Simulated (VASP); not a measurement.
# TeAs (I4/mmm) in VASP: a series of runs

One crystal, TeAs, is run at these levels: PBEsol+D3(BJ); tasks: single point.

Program: VASP 6.6.1. These are calculated values, not measurements. Logs are shortened: lines on timing, memory, paths and dates and some standing lists are left out, and cuts for length are marked.

### 1 The cell of the first run

Symmetry: I4/mmm, No. 139, tetragonal system. The conventional cell has a = 4.270 Å, b = 4.270 Å, c = 5.935 Å, α = 90.00°, β = 90.00°, γ = 90.00°. Around Te (site symmetry 4/mmm) lie 6 As at 2.97 to 3.02 Å. As (site symmetry 4/mmm) is surrounded by 6 Te at 2.97 to 3.02 Å.

The cell comes from a database or a generator and needn't be the stable form of this composition.

### 2 Single point, PBEsol+D3(BJ) (strain +0.0175 x Voigt [1, 1, 0, 0, 0, 0], atoms carried along)

Input file INCAR:

```
SYSTEM = TeAs
PREC = Accurate ; ENCUT = 520
EDIFF = 1E-7 ; ISMEAR = 0
SIGMA = 0.15 ; LREAL = .False.
LASPH = .True. ; NELM = 100
ALGO = Normal ; ISIF = 2
LWAVE = .False. ; LCHARG = .False.
GGA = PS ; IVDW = 12
NBANDS = 12
```

Input file KPOINTS:

```
Automatic mesh
0
Gamma
  14 14 14
  0 0 0
```

Input file POSCAR:

```
TeAs
1.0
    0.0000000000      3.0196011725      2.9676670000
    3.0196011725      0.0000000000      2.9676670000
    3.0196011725      3.0196011725      0.0000000000
Te As
1 1
Direct
    0.5000000000      0.5000000000      0.5000000000
    0.0000000000      0.0000000000      0.0000000000
```

Potentials or basis: VASP PAW PBE potentials, release 64 (Te, As).

On the command line:

```console
$ cat potpaw_PBE.64/Te/POTCAR potpaw_PBE.64/As/POTCAR > POTCAR
$ mpirun -np 1 vasp_std > vasp.out
```

OUTCAR:

```text
SYSTEM = TeAs
   PREC = Accurate
   ENCUT = 520
   EDIFF = 1E-7
   ISMEAR = 0
   LREAL = .False.
   LASPH = .True.
   NELM = 100
   ISIF = 2
   GGA = PS
   IVDW = 12
 IVDW          = 12

 ion  position               nearest neighbor table
   1  0.500  0.500  0.500-   2 2.97   2 2.97   2 3.02   2 3.02   2 3.02   2 3.02
   2  0.000  0.000  0.000-   1 2.97   1 2.97   1 3.02   1 3.02   1 3.02   1 3.02

  LATTYP: Found a body centered tetragonal cell.
 ALAT       =     4.2703609311
 C/A-ratio  =     1.3898904790

  Lattice vectors:

 A1 = (   0.0000000000,  -3.0196011725,  -2.9676670000)
 A2 = (   0.0000000000,   3.0196011725,  -2.9676670000)
 A3 = (   3.0196011725,   0.0000000000,   2.9676670000)

Analysis of symmetry for initial positions (statically):
=====================================================================
 Subroutine PRICEL returns:
 Original cell was already a primitive cell.

 Routine SETGRP: Setting up the symmetry group for a
 body centered tetragonal supercell.

 Subroutine GETGRP returns: Found 16 space group operations
 (whereof 16 operations were pure point group operations)
 out of a pool of 16 trial point group operations.

The static configuration has the point symmetry D_4h.

Analysis of symmetry for dynamics (positions and initial velocities):
=====================================================================
 Subroutine PRICEL returns:
 Original cell was already a primitive cell.

 Routine SETGRP: Setting up the symmetry group for a
 body centered tetragonal supercell.

 Subroutine GETGRP returns: Found 16 space group operations
 (whereof 16 operations were pure point group operations)
 out of a pool of 16 trial point group operations.

The dynamic configuration has the point symmetry D_4h.

 Subroutine INISYM returns: Found 16 space group operations
 (whereof 16 operations are pure point group operations),
 and found     1 'primitive' translations

----------------------------------------------------------------------------------------

                                     Primitive cell

  volume of cell :      54.1183

  direct lattice vectors                    reciprocal lattice vectors
     0.000000000  3.019601172  2.967667000    -0.165584781  0.165584781  0.168482515
     3.019601172  0.000000000  2.967667000     0.165584781 -0.165584781  0.168482515
     3.019601172  3.019601172  0.000000000     0.165584781  0.165584781 -0.168482515

  length of vectors
     4.233797192  4.233797192  4.270360931     0.288483964  0.288483964  0.288483964

  position of ions in fractional coordinates (direct lattice)
     0.500000000  0.500000000  0.500000000
     0.000000000  0.000000000  0.000000000

  ion indices of the primitive-cell ions
   primitive index   ion index
                 1           1
                 2           2
[... 88 lines left out ...]
   EFERMI_NEDOS =   21; number of points for ismear=-14 and -15
   IALGO  =     38    algorithm
   IMIX   =      4    mixing-type and parameters
     AMIX     =   0.40;   BMIX     =  1.00
     AMIX_MAG =   1.60;   BMIX_MAG =  1.00
  volume/ion in A,a.u.               =      27.06       182.60
  Fermi-wavevector in a.u.,A,eV,Ry     =   0.962552  1.818960 12.605889  0.926507
  Thomas-Fermi vector in A             =   2.092021
   LORBIT       =      0    0 simple, 1 ext, 2 COOP (PROOUT), +10 PAW based schemes
   GGA     = PS    functional components
   LHFCALC =     F    Hartree Fock is set to
   AEXX    =    0.0000 exact exchange contribution
   IVDW    =    12    specifies the selected vdW correction
   LEPSILON=     F    determine dielectric tensor
   LRPA    =     F    only Hartree local field effects (RPA)
 non-spin polarized calculation
 Gauss-broadening in eV      SIGMA  =   0.15
  energy-cutoff  :      520.00
  volume of cell :       54.12
 maximum number of plane-waves:      1471
   NGX = 15   NGY = 15   NGZ = 15

 number of electron      11.0000001 magnetization

 Free energy of the ion-electron system (eV)
  ---------------------------------------------------
  ext. energy  EPLUGINS =         0.00000000
  ---------------------------------------------------
  free energy    TOTEN  =        -8.43808479 eV

  energy without entropy =       -8.42647851  energy(sigma->0) =       -8.43228165

 E-fermi :   5.8072     XC(G=0):  -9.7706

 val. band max:        5.7928323172   @ k =  -0.3571   0.3571   0.1429
 cond. band min:       5.8302002425   @ k =  -0.3571   0.2857   0.2143
 fundamental gap:      0.0373679252
 Fermi energy:         5.8072224950

 k-point     1 :       0.0000    0.0000    0.0000
  band No.  band energies     occupation
      1      -8.0928      2.00000
      2      -1.3472      2.00000
      3       3.1941      2.00000
      4       3.4705      2.00000
      5       3.4705      2.00000
      6       7.9354      0.00000
      7       7.9354      0.00000
      8       8.3960      0.00000
      9      10.7982      0.00000
     10      10.7982      0.00000
     11      10.9602      0.00000
     12      12.7359      0.00000
[... 331 lines left out ...]
 k-point    24 :       0.2857    0.1429    0.0000
  band No.  band energies     occupation
      1      -7.3054      2.00000
      2      -3.0272      2.00000
      3       2.7465      2.00000
      4       2.8174      2.00000
      5       4.0927      2.00000
      6       5.8391      0.76389
      7       7.7149      0.00000
      8       7.7923      0.00000
      9       9.8804      0.00000
     10      13.0828      0.00000
     11      13.2794      0.00000
     12      14.3798      0.00000

 [... further k-points ...]

------------------------ aborting loop because EDIFF is reached ----------------------------------------

 Edisp (eV)   -0.78839

 E8    (eV) :    -0.5230

  FORCE on cell =-STRESS in cart. coord.  units (eV):
  Direction    XX          YY          ZZ          XY          YZ          ZX
  --------------------------------------------------------------------------------------
  -------------------------------------------------------------------------------------
  Total      -2.53143    -2.53143    -2.06257     0.00000    -0.00000     0.00000
  in kB     -74.94305   -74.94305   -61.06255     0.00000    -0.00000     0.00000
  external pressure =      -70.32 kB  Pullay stress =        0.00 kB

 VOLUME and BASIS-vectors are now :
 -----------------------------------------------------------------------------
  energy-cutoff  :      520.00
  volume of cell :       54.12
      direct lattice vectors                 reciprocal lattice vectors
     0.000000000  3.019601172  2.967667000    -0.165584781  0.165584781  0.168482515
     3.019601172  0.000000000  2.967667000     0.165584781 -0.165584781  0.168482515
     3.019601172  3.019601172  0.000000000     0.165584781  0.165584781 -0.168482515

 POSITION                                       TOTAL-FORCE (eV/Angst)
 -----------------------------------------------------------------------------------
      3.01960      3.01960      2.96767        -0.000000      0.000000      0.000000
      0.00000      0.00000      0.00000         0.000000     -0.000000      0.000000
 -----------------------------------------------------------------------------------
    total drift:                                0.000000     -0.000000     -0.000000

  FREE ENERGIE OF THE ION-ELECTRON SYSTEM (eV)
  ---------------------------------------------------
  free  energy   TOTEN  =        -9.2264779986 eV

  energy  without entropy=       -9.2148717240  energy(sigma->0) =       -9.22067486
```

stdout:

```text
POSCAR found type information on POSCAR TeAs
 POSCAR found :  2 types and       2 ions
 scaLAPACK will be used
 -----------------------------------------------------------------------------
|                                                                             |
|                                                                             |
|     You enforced a specific xc type in the INCAR file but a different       |
|     I HOPE YOU KNOW WHAT YOU ARE DOING!                                     |
|                                                                             |
 -----------------------------------------------------------------------------

 LDA part: xc-table for (Slater+PW92), standard interpolation
 POSCAR, INCAR and KPOINTS ok, starting setup
 FFT: planning ... GRIDC
 FFT: planning ... GRID_SOFT
 FFT: planning ... GRID
 WAVECAR not read
 entering main loop
```

Run time: 78 s. Hardware: 1 thread of Intel Xeon 6975P-C, shared host; peak memory 0.32 GiB.

Results:

```yaml
Free_energy: -9.2265 eV
Pressure: -7.0 GPa
Band_gap_on_the_k_mesh: none (metal or under the smearing width)
Dispersion_energy_per_atom: -0.394 eV
```

Levels at points of the mesh, in eV from the Fermi level:
| k point | band 2 | band 3 | band 4 | band 5 | band 6 | band 7 | band 8 | band 9 |
| --- | --- | --- | --- | --- | --- | --- | --- | --- |
| (0.00, 0.00, 0.00) | -7.15 | -2.61 | -2.34 | -2.34 | 2.13 | 2.13 | 2.59 | 4.99 |
| (0.50, 0.00, 0.00) | -11.09 | -1.60 | -1.57 | -1.27 | -1.11 | -1.08 | -0.54 | 8.25 |
| (0.50, 0.50, 0.00) | -9.60 | -6.19 | -4.22 | -4.22 | 2.29 | 3.87 | 3.87 | 5.64 |
| (0.50, 0.00, 0.50) | -9.38 | -6.13 | -4.31 | -4.06 | 2.32 | 3.71 | 4.17 | 5.35 |

Caveat: the PAW data sets were made with another functional, which shifts forces and pressure a little; pairwise dispersion overbinds metals, which lowers pressure and volume.

### 3 Single point, PBEsol+D3(BJ) (strain +0.0200 x Voigt [1, 1, 0, 0, 0, 0], atoms carried along)

Input file INCAR:

```
PREC = Accurate ; ENCUT = 520
EDIFF = 1E-6 ; ISMEAR = 0
SIGMA = 0.15 ; LREAL = F
LASPH = T ; NELM = 60
ALGO = Normal ; ISIF = 2
LWAVE = F ; LCHARG = F
GGA = PS ; IVDW = 12
NBANDS = 12
```

Input file KPOINTS:

```
regular mesh
0
Gamma
  14 14 14
```

Input file POSCAR:

```
TeAs
1.0
    0.0000000000      3.0270203400      2.9676670000
    3.0270203400      0.0000000000      2.9676670000
    3.0270203400      3.0270203400      0.0000000000
Te As
1 1
Direct
    0.5000000000      0.5000000000      0.5000000000
    0.0000000000      0.0000000000      0.0000000000
```

Potentials or basis: VASP PAW PBE potentials, release 64 (Te, As).

On the command line:

```console
$ cat potpaw_PBE.64/Te/POTCAR potpaw_PBE.64/As/POTCAR > POTCAR
$ mpirun -np 1 vasp_std > vasp.out
```

OUTCAR:

```text
PREC = Accurate
   ENCUT = 520
   EDIFF = 1E-6
   ISMEAR = 0
   LREAL = F
   LASPH = T
   NELM = 60
   ISIF = 2
   GGA = PS
   IVDW = 12
 IVDW          = 12

 ion  position               nearest neighbor table
   1  0.500  0.500  0.500-   2 2.97   2 2.97   2 3.03   2 3.03   2 3.03   2 3.03
   2  0.000  0.000  0.000-   1 2.97   1 2.97   1 3.03   1 3.03   1 3.03   1 3.03

  LATTYP: Found a body centered tetragonal cell.
 ALAT       =     4.2808532184
 C/A-ratio  =     1.3864838847

  Lattice vectors:

 A1 = (   0.0000000000,  -3.0270203400,  -2.9676670000)
 A2 = (   0.0000000000,   3.0270203400,  -2.9676670000)
 A3 = (   3.0270203400,   0.0000000000,   2.9676670000)

Analysis of symmetry for initial positions (statically):
=====================================================================
 Subroutine PRICEL returns:
 Original cell was already a primitive cell.

 Routine SETGRP: Setting up the symmetry group for a
 body centered tetragonal supercell.

 Subroutine GETGRP returns: Found 16 space group operations
 (whereof 16 operations were pure point group operations)
 out of a pool of 16 trial point group operations.

The static configuration has the point symmetry D_4h.

Analysis of symmetry for dynamics (positions and initial velocities):
=====================================================================
 Subroutine PRICEL returns:
 Original cell was already a primitive cell.

 Routine SETGRP: Setting up the symmetry group for a
 body centered tetragonal supercell.

 Subroutine GETGRP returns: Found 16 space group operations
 (whereof 16 operations were pure point group operations)
 out of a pool of 16 trial point group operations.

The dynamic configuration has the point symmetry D_4h.

 Subroutine INISYM returns: Found 16 space group operations
 (whereof 16 operations are pure point group operations),
 and found     1 'primitive' translations

----------------------------------------------------------------------------------------

                                     Primitive cell

[... 120 lines left out ...]
   LRPA    =     F    only Hartree local field effects (RPA)
 non-spin polarized calculation
 Gauss-broadening in eV      SIGMA  =   0.15
  energy-cutoff  :      520.00
  volume of cell :       54.38
 maximum number of plane-waves:      1484
   NGX = 15   NGY = 15   NGZ = 15

 number of electron      11.0000001 magnetization

 Free energy of the ion-electron system (eV)
  ---------------------------------------------------
  ext. energy  EPLUGINS =         0.00000000
  ---------------------------------------------------
  free energy    TOTEN  =        -8.42927201 eV

  energy without entropy =       -8.41759084  energy(sigma->0) =       -8.42343143

 E-fermi :   5.7474     XC(G=0):  -9.7497

 val. band max:        5.7427070065   @ k =  -0.3571   0.2143   0.4286
 cond. band min:       5.7564206954   @ k =  -0.3571   0.2857   0.2143
 fundamental gap:      0.0137136889
 Fermi energy:         5.7474282263

 k-point     1 :       0.0000    0.0000    0.0000
  band No.  band energies     occupation
      1      -8.1140      2.00000
      2      -1.4272      2.00000
      3       3.1231      2.00000
      4       3.4376      2.00000
      5       3.4376      2.00000
      6       7.8450      0.00000
      7       7.8450      0.00000
      8       8.3685      0.00000
      9      10.7439      0.00000
     10      10.7439      0.00000
     11      10.9281      0.00000
     12      12.6640      0.00000
[... 331 lines left out ...]
 k-point    24 :       0.2857    0.1429    0.0000
  band No.  band energies     occupation
      1      -7.3277      2.00000
      2      -3.0975      2.00000
      3       2.7097      2.00000
      4       2.7765      2.00000
      5       4.0641      2.00000
      6       5.7714      0.82113
      7       7.6352      0.00000
      8       7.7074      0.00000
      9       9.8380      0.00000
     10      13.0324      0.00000
     11      13.2275      0.00000
     12      14.2979      0.00000

 [... further k-points ...]

------------------------ aborting loop because EDIFF is reached ----------------------------------------

 Edisp (eV)   -0.78453

 E8    (eV) :    -0.5205

  FORCE on cell =-STRESS in cart. coord.  units (eV):
  Direction    XX          YY          ZZ          XY          YZ          ZX
  --------------------------------------------------------------------------------------
  -------------------------------------------------------------------------------------
  Total      -2.63604    -2.63604    -2.10308     0.00000     0.00000    -0.00000
  in kB     -77.65809   -77.65809   -61.95710     0.00000     0.00000    -0.00000
  external pressure =      -72.42 kB  Pullay stress =        0.00 kB

 VOLUME and BASIS-vectors are now :
 -----------------------------------------------------------------------------
  energy-cutoff  :      520.00
  volume of cell :       54.38
      direct lattice vectors                 reciprocal lattice vectors
     0.000000000  3.027020340  2.967667000    -0.165178936  0.165178936  0.168482515
     3.027020340  0.000000000  2.967667000     0.165178936 -0.165178936  0.168482515
     3.027020340  3.027020340  0.000000000     0.165178936  0.165178936 -0.168482515

 POSITION                                       TOTAL-FORCE (eV/Angst)
 -----------------------------------------------------------------------------------
      3.02702      3.02702      2.96767        -0.000000      0.000000     -0.000000
      0.00000      0.00000      0.00000         0.000000     -0.000000      0.000000
 -----------------------------------------------------------------------------------
    total drift:                                0.000000     -0.000000     -0.000000

  FREE ENERGIE OF THE ION-ELECTRON SYSTEM (eV)
  ---------------------------------------------------
  free  energy   TOTEN  =        -9.2138050650 eV

  energy  without entropy=       -9.2021238912  energy(sigma->0) =       -9.20796448
```

Run time: 66 s. Hardware: 1 thread of Intel Xeon 6975P-C, shared host; peak memory 0.32 GiB.

Results:

* Free energy: -9.2138 eV
* Pressure: -7.2 GPa
* Band gap on the k mesh: none (metal or under the smearing width)
* Dispersion energy per atom: -0.392 eV

Levels at points of the mesh, in eV from the Fermi level:
```csv
k point,band 3,band 4,band 5,band 6,band 7,band 8
"(0.00, 0.00, 0.00)",-2.62,-2.31,-2.31,2.10,2.10,2.62
"(0.50, 0.00, 0.00)",-1.59,-1.56,-1.26,-1.09,-1.07,-0.54
"(0.50, 0.50, 0.00)",-6.16,-4.20,-4.20,2.31,3.84,3.84
"(0.50, 0.00, 0.50)",-6.09,-4.30,-4.02,2.35,3.66,4.18
```

Caveat: the PAW data sets were made with another functional, which shifts forces and pressure a little; pairwise dispersion overbinds metals, which lowers pressure and volume. Spin-orbit coupling is left out, which matters for the levels of Te.
